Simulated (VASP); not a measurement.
# RaF2 (Fm-3m) in VASP: single point with BLYP

Aim: the single point of RaF2 with BLYP.

Program: VASP 6.6.1. These are calculated values, not measurements. Logs are shortened: lines on timing, memory, paths and dates and some standing lists are left out, and cuts for length are marked.

## (1) The structure

It takes space group Fm-3m (No. 225, cubic). Conventional cell: a = 6.368 Å, b = 6.368 Å, c = 6.368 Å, α = 90.00°, β = 90.00°, γ = 90.00°. Ra (site symmetry m-3m) is surrounded by 8 F at 2.76 Å. F (site symmetry -43m) is surrounded by 4 Ra at 2.76 Å.

## (2) Single point, BLYP

INCAR

```
SYSTEM = RaF2
  AGGAC = 1.0
  AGGAX = 1.0
  ALDAC = 0.0
  ALDAX = 1.0
  ALGO = Normal
  EDIFF = 1E-6
  ENCUT = 520
  GGA = B5
  ISIF = 2
  ISMEAR = 0
  LASPH = .TRUE.
  LCHARG = .TRUE.
  LELF = .TRUE.
  LREAL = .FALSE.
  LVHAR = .TRUE.
  LWAVE = .FALSE.
  NBANDS = 19
  NELM = 60
  PREC = Accurate
  SIGMA = 0.01
```

KPOINTS

```
k-points
0
G
  6 6 6
  0 0 0
```

POSCAR

```
RaF2
1.0
    0.0000000000      3.1840000000      3.1840000000
    3.1840000000      0.0000000000      3.1840000000
    3.1840000000      3.1840000000      0.0000000000
Ra F
1 2
Direct
    0.0000000000      0.0000000000      0.0000000000
    0.2500000000      0.2500000000      0.2500000000
    0.7500000000      0.7500000000      0.7500000000
```

Potentials or basis: VASP PAW PBE potentials, release 64 (Ra_sv, F).

Started as:

```bash
cat potpaw_PBE.64/Ra_sv/POTCAR potpaw_PBE.64/F/POTCAR > POTCAR
mpirun -np 1 vasp_std > vasp.out
```

OUTCAR:

```text
SYSTEM = RaF2
   EDIFF = 1E-6
   ENCUT = 520
   GGA = B5
   ISIF = 2
   ISMEAR = 0
   LASPH = .TRUE.
   LREAL = .FALSE.
   NELM = 60
   PREC = Accurate

 ion  position               nearest neighbor table
   1  0.000  0.000  0.000-   3 2.76   3 2.76   3 2.76   2 2.76   2 2.76   2 2.76   3 2.76   2 2.76

   2  0.250  0.250  0.250-   1 2.76   1 2.76   1 2.76   1 2.76
   3  0.750  0.750  0.750-   1 2.76   1 2.76   1 2.76   1 2.76

  LATTYP: Found a face centered cubic cell.
 ALAT       =     6.3680000000

  Lattice vectors:

 A1 = (   0.0000000000,   3.1840000000,   3.1840000000)
 A2 = (   3.1840000000,   0.0000000000,   3.1840000000)
 A3 = (   3.1840000000,   3.1840000000,   0.0000000000)

Analysis of symmetry for initial positions (statically):
=====================================================================
 Subroutine PRICEL returns:
 Original cell was already a primitive cell.

 Routine SETGRP: Setting up the symmetry group for a
 face centered cubic supercell.

 Subroutine GETGRP returns: Found 48 space group operations
 (whereof 48 operations were pure point group operations)
 out of a pool of 48 trial point group operations.

The static configuration has the point symmetry O_h .

Analysis of symmetry for dynamics (positions and initial velocities):
=====================================================================
 Subroutine PRICEL returns:
 Original cell was already a primitive cell.

 Routine SETGRP: Setting up the symmetry group for a
 face centered cubic supercell.

 Subroutine GETGRP returns: Found 48 space group operations
 (whereof 48 operations were pure point group operations)
 out of a pool of 48 trial point group operations.

The dynamic configuration has the point symmetry O_h .

 Subroutine INISYM returns: Found 48 space group operations
 (whereof 48 operations are pure point group operations),
 and found     1 'primitive' translations

----------------------------------------------------------------------------------------

                                     Primitive cell

  volume of cell :      64.5579

  direct lattice vectors                    reciprocal lattice vectors
     0.000000000  3.184000000  3.184000000    -0.157035176  0.157035176  0.157035176
     3.184000000  0.000000000  3.184000000     0.157035176 -0.157035176  0.157035176
     3.184000000  3.184000000  0.000000000     0.157035176  0.157035176 -0.157035176

  length of vectors
     4.502855983  4.502855983  4.502855983     0.271992903  0.271992903  0.271992903

  position of ions in fractional coordinates (direct lattice)
     0.000000000  0.000000000  0.000000000
     0.250000000  0.250000000  0.250000000
     0.750000000  0.750000000  0.750000000

  ion indices of the primitive-cell ions
   primitive index   ion index
                 1           1
                 2           2
                 3           3

----------------------------------------------------------------------------------------

 KPOINTS: k-points

Automatic generation of k-mesh.
 Grid dimensions read from file:
 generate k-points for:    6    6    6

 Generating k-lattice:

  Cartesian coordinates                     Fractional coordinates (reciprocal lattice)
    -0.026172529  0.026172529  0.026172529     0.166666667  0.000000000  0.000000000
     0.026172529 -0.026172529  0.026172529     0.000000000  0.166666667  0.000000000
     0.026172529  0.026172529 -0.026172529     0.000000000  0.000000000  0.166666667

  Length of vectors
     0.045332151  0.045332151  0.045332151

  Shift w.r.t. Gamma in fractional coordinates (k-lattice)
     0.000000000  0.000000000  0.000000000

 Subroutine IBZKPT returns following result:
 ===========================================

 Found     16 irreducible k-points:

 Following reciprocal coordinates:
            Coordinates               Weight
  0.000000  0.000000  0.000000      1.000000
  0.166667  0.000000  0.000000      8.000000
  0.333333  0.000000  0.000000      8.000000
  0.500000  0.000000  0.000000      4.000000
  0.166667  0.166667  0.000000      6.000000
  0.333333  0.166667  0.000000     24.000000
[... 8 lines left out ...]
 -0.333333  0.333333  0.166667     24.000000
 -0.333333  0.500000  0.166667     12.000000
   k-points           NKPTS =     16   k-points in BZ     NKDIM =     16   number of bands    NBANDS=     19
   number of dos      NEDOS =    301   number of ions     NIONS =      3
   total plane-waves  NPLWV =  46656
   dimension x,y,z NGX =    36 NGY =   36 NGZ =   36
   dimension x,y,z NGXF=    72 NGYF=   72 NGZF=   72
   ions per type =               1   2
   NGX,Y,Z   is equivalent  to a cutoff of  13.29, 13.29, 13.29 a.u.
   NGXF,Y,Z  is equivalent  to a cutoff of  26.58, 26.58, 26.58 a.u.
 SYSTEM =  RaF2
   PREC   = accura    normal or accurate (medium, high low for compatibility)
   ISTART =      0    job   : 0-new  1-cont  2-samecut
   ICHARG =      2    charge: 1-file 2-atom 10-const
   ISPIN  =      1    spin polarized calculation?
   LNONCOLLINEAR =      F non collinear calculations
   LSORBIT =      F    spin-orbit coupling
   LASPH  =      T    aspherical Exc in radial PAW
   ENCUT  =  520.0 eV  38.22 Ry    6.18 a.u.   8.37  8.37  8.37*2*pi/ulx,y,z
   NELM   =     60;   NELMIN=  2; NELMDL= -5     # of ELM steps
   EDIFF  = 0.1E-05   stopping-criterion for ELM
   LREAL  =      F    real-space projection
[... 7 lines left out ...]
   TEBEG  =    0.0;   TEEND  =   0.0 temperature during run
   PSTRESS=    0.0 pullay stress
   NELECT =      24.0000    total number of electrons
   NUPDOWN=      -1.0000    fix difference up-down
   EMIN   =  10.00;   EMAX   =-10.00  energy-range for DOS
   EFERMI =   0.00;   METHOD = LEGACY
   ISMEAR =     0;   SIGMA  =   0.01  broadening in eV -4-tet -1-fermi 0-gaus
   EFERMI_NEDOS =   21; number of points for ismear=-14 and -15
   IALGO  =     38    algorithm
   IMIX   =      4    mixing-type and parameters
     AMIX     =   0.40;   BMIX     =  1.00
     AMIX_MAG =   1.60;   BMIX_MAG =  1.00
  volume/ion in A,a.u.               =      21.52       145.22
  Fermi-wavevector in a.u.,A,eV,Ry     =   1.177142  2.224476 18.853093  1.385663
  Thomas-Fermi vector in A             =   2.313494
   LORBIT       =      0    0 simple, 1 ext, 2 COOP (PROOUT), +10 PAW based schemes
   GGA     = B5    functional components
   LHFCALC =     F    Hartree Fock is set to
   AEXX    =    0.0000 exact exchange contribution
   IVDW    =     0    specifies the selected vdW correction
   LEPSILON=     F    determine dielectric tensor
   LRPA    =     F    only Hartree local field effects (RPA)
 non-spin polarized calculation
 Gauss-broadening in eV      SIGMA  =   0.01
  energy-cutoff  :      520.00
  volume of cell :       64.56
 maximum number of plane-waves:      1807
 NGX is ok and might be reduce to    36
   NGX = 17   NGY = 17   NGZ = 17

 number of electron      24.0000007 magnetization

 Free energy of the ion-electron system (eV)
  ---------------------------------------------------
  ext. energy  EPLUGINS =         0.00000000
  ---------------------------------------------------
  free energy    TOTEN  =       -15.86828308 eV

  energy without entropy =      -15.86828308  energy(sigma->0) =      -15.86828308

 E-fermi :  -0.7323     XC(G=0):  -8.4910

 val. band max:       -0.7815166288   @ k =   0.5000   0.3333   0.1667
 cond. band min:       5.3942376110   @ k =   0.0000   0.0000   0.0000
 fundamental gap:      6.1757542399
 Fermi energy:        -0.7322506104

 k-point     1 :       0.0000    0.0000    0.0000
  band No.  band energies     occupation
      1     -25.3397      2.00000
      2     -19.6930      2.00000
      3     -19.6385      2.00000
      4      -6.9642      2.00000
      5      -6.9642      2.00000
      6      -6.9642      2.00000
[... 11 lines left out ...]
     18      11.2670      0.00000
     19      12.2161      0.00000

 k-point     2 :       0.1667    0.0000    0.0000
  band No.  band energies     occupation
      1     -25.3128      2.00000
      2     -19.7278      2.00000
      3     -19.6579      2.00000
      4      -7.0600      2.00000
      5      -7.0246      2.00000
      6      -7.0246      2.00000
[... 11 lines left out ...]
     18      11.3198      0.00000
     19      11.6930      0.00000

 k-point     3 :       0.3333    0.0000    0.0000
  band No.  band energies     occupation
      1     -25.2580      2.00000
      2     -19.7960      2.00000
      3     -19.7017      2.00000
      4      -7.2250      2.00000
      5      -7.1379      2.00000
      6      -7.1379      2.00000
[... 11 lines left out ...]
     18      11.5450      0.00000
     19      11.6747      0.00000

 k-point     4 :       0.5000    0.0000    0.0000
  band No.  band energies     occupation
      1     -25.2299      2.00000
      2     -19.8302      2.00000
      3     -19.7240      2.00000
      4      -7.2971      2.00000
      5      -7.1913      2.00000
      6      -7.1913      2.00000
[... 11 lines left out ...]
     18      11.8700      0.00000
     19      12.5226      0.00000

 k-point     5 :       0.1667    0.1667    0.0000
  band No.  band energies     occupation
      1     -25.3038      2.00000
      2     -19.7414      2.00000
      3     -19.6626      2.00000
      4      -7.1166      2.00000
      5      -7.1166      2.00000
      6      -6.9444      2.00000
[... 11 lines left out ...]
     18      11.4219      0.00000
     19      12.3072      0.00000

 k-point     6 :       0.3333    0.1667    0.0000
  band No.  band energies     occupation
      1     -25.2582      2.00000
      2     -19.7948      2.00000
      3     -19.7017      2.00000
      4      -7.2630      2.00000
      5      -7.2415      2.00000
      6      -6.9981      2.00000
[... 11 lines left out ...]
     18      11.7134      0.00000
     19      11.9963      0.00000

 k-point     7 :       0.5000    0.1667    0.0000
  band No.  band energies     occupation
      1     -25.2208      2.00000
      2     -19.8260      2.00000
      3     -19.7470      2.00000
      4      -7.3410      2.00000
      5      -7.2777      2.00000
      6      -7.1285      2.00000
[... 11 lines left out ...]
     18      11.8819      0.00000
     19      12.5159      0.00000

 k-point     8 :      -0.3333    0.1667    0.0000
  band No.  band energies     occupation
      1     -25.2302      2.00000
      2     -19.8117      2.00000
      3     -19.7425      2.00000
      4      -7.2882      2.00000
      5      -7.2082      2.00000
      6      -7.1946      2.00000
[... 11 lines left out ...]
     18      11.8262      0.00000
     19      12.1598      0.00000

 k-point     9 :      -0.1667    0.1667    0.0000
  band No.  band energies     occupation
      1     -25.2765      2.00000
      2     -19.7685      2.00000
      3     -19.6910      2.00000
      4      -7.1735      2.00000
      5      -7.1387      2.00000
      6      -7.0669      2.00000
[... 11 lines left out ...]
     18      11.5699      0.00000
     19      11.8896      0.00000

 k-point    10 :       0.3333    0.3333    0.0000
  band No.  band energies     occupation
      1     -25.2305      2.00000
      2     -19.8405      2.00000
      3     -19.7111      2.00000
      4      -7.3899      2.00000
      5      -7.3899      2.00000
      6      -6.8928      2.00000
[... 11 lines left out ...]
     18      11.7821      0.00000
     19      12.4342      0.00000

 k-point    11 :       0.5000    0.3333    0.0000
  band No.  band energies     occupation
      1     -25.2023      2.00000
      2     -19.8606      2.00000
      3     -19.7482      2.00000
      4      -7.4595      2.00000
      5      -7.4387      2.00000
      6      -6.9528      2.00000
[... 11 lines left out ...]
     18      11.9309      0.00000
     19      12.4244      0.00000

 k-point    12 :      -0.3333    0.3333    0.0000
  band No.  band energies     occupation
      1     -25.2022      2.00000
      2     -19.8185      2.00000
      3     -19.7922      2.00000
      4      -7.4111      2.00000
      5      -7.3463      2.00000
      6      -7.1118      2.00000
[... 11 lines left out ...]
     18      11.6888      0.00000
     19      12.8212      0.00000

 k-point    13 :       0.5000    0.5000    0.0000
  band No.  band energies     occupation
      1     -25.1928      2.00000
      2     -19.8905      2.00000
      3     -19.7358      2.00000
      4      -7.5141      2.00000
      5      -7.5141      2.00000
      6      -6.8605      2.00000
[... 11 lines left out ...]
     18      11.9804      0.00000
     19      12.2235      0.00000

 k-point    14 :       0.5000    0.3333    0.1667
  band No.  band energies     occupation
      1     -25.2210      2.00000
      2     -19.8244      2.00000
      3     -19.7473      2.00000
      4      -7.3996      2.00000
      5      -7.2931      2.00000
      6      -7.0554      2.00000
[... 11 lines left out ...]
     18      11.9545      0.00000
     19      12.4618      0.00000

 k-point    15 :      -0.3333    0.3333    0.1667
  band No.  band energies     occupation
      1     -25.2021      2.00000
      2     -19.8182      2.00000
      3     -19.7917      2.00000
      4      -7.4693      2.00000
      5      -7.2070      2.00000
      6      -7.1931      2.00000
[... 11 lines left out ...]
     18      11.9940      0.00000
     19      12.5476      0.00000

 k-point    16 :      -0.3333    0.5000    0.1667
  band No.  band energies     occupation
      1     -25.1928      2.00000
      2     -19.8528      2.00000
      3     -19.7755      2.00000
      4      -7.5336      2.00000
      5      -7.3546      2.00000
      6      -7.0280      2.00000
[... 11 lines left out ...]
     18      12.1554      0.00000
     19      12.5589      0.00000

------------------------ aborting loop because EDIFF is reached ----------------------------------------

  FORCE on cell =-STRESS in cart. coord.  units (eV):
  Direction    XX          YY          ZZ          XY          YZ          ZX
  --------------------------------------------------------------------------------------
  -------------------------------------------------------------------------------------
  Total        1.5664788      1.5664788      1.5664788      0.0000000     -0.0000000     -0.0000000
  in kB       38.8763911     38.8763911     38.8763911      0.0000000     -0.0000000     -0.0000000
  external PRESSURE =      38.8763911 kB  Pullay stress =       0.0000000 kB

 VOLUME and BASIS-vectors are now :
 -----------------------------------------------------------------------------
  energy-cutoff  :      520.00
  volume of cell :       64.56
      direct lattice vectors                 reciprocal lattice vectors
     0.000000000  3.184000000  3.184000000    -0.157035176  0.157035176  0.157035176
     3.184000000  0.000000000  3.184000000     0.157035176 -0.157035176  0.157035176
     3.184000000  3.184000000  0.000000000     0.157035176  0.157035176 -0.157035176

 POSITION                                       TOTAL-FORCE (eV/Angst)
 -----------------------------------------------------------------------------------
      0.00000      0.00000      0.00000         0.000000      0.000000      0.000000
      1.59200      1.59200      1.59200        -0.000000     -0.000000     -0.000000
      4.77600      4.77600      4.77600         0.000000      0.000000      0.000000
 -----------------------------------------------------------------------------------
    total drift:                                0.000000      0.000000      0.000000

  FREE ENERGIE OF THE ION-ELECTRON SYSTEM (eV)
  ---------------------------------------------------
  free  energy   TOTEN  =       -15.8682830786 eV

  energy  without entropy=      -15.8682830786  energy(sigma->0) =      -15.86828308
```

Run time: 65 s. Hardware: 1 thread of Intel Xeon Platinum 8488C (Sapphire Rapids), shared host; peak memory 0.22 GiB.

Results:

```yaml
Free_energy: -15.8683 eV
Pressure: 3.9 GPa
Band_gap_on_the_k_mesh: 6.18 eV, indirect (least direct gap 6.32 eV)
```

Caveat: the PAW data sets were made with another functional, which shifts forces and pressure a little; spin-orbit coupling is left out, which moves the levels of the heavy elements.
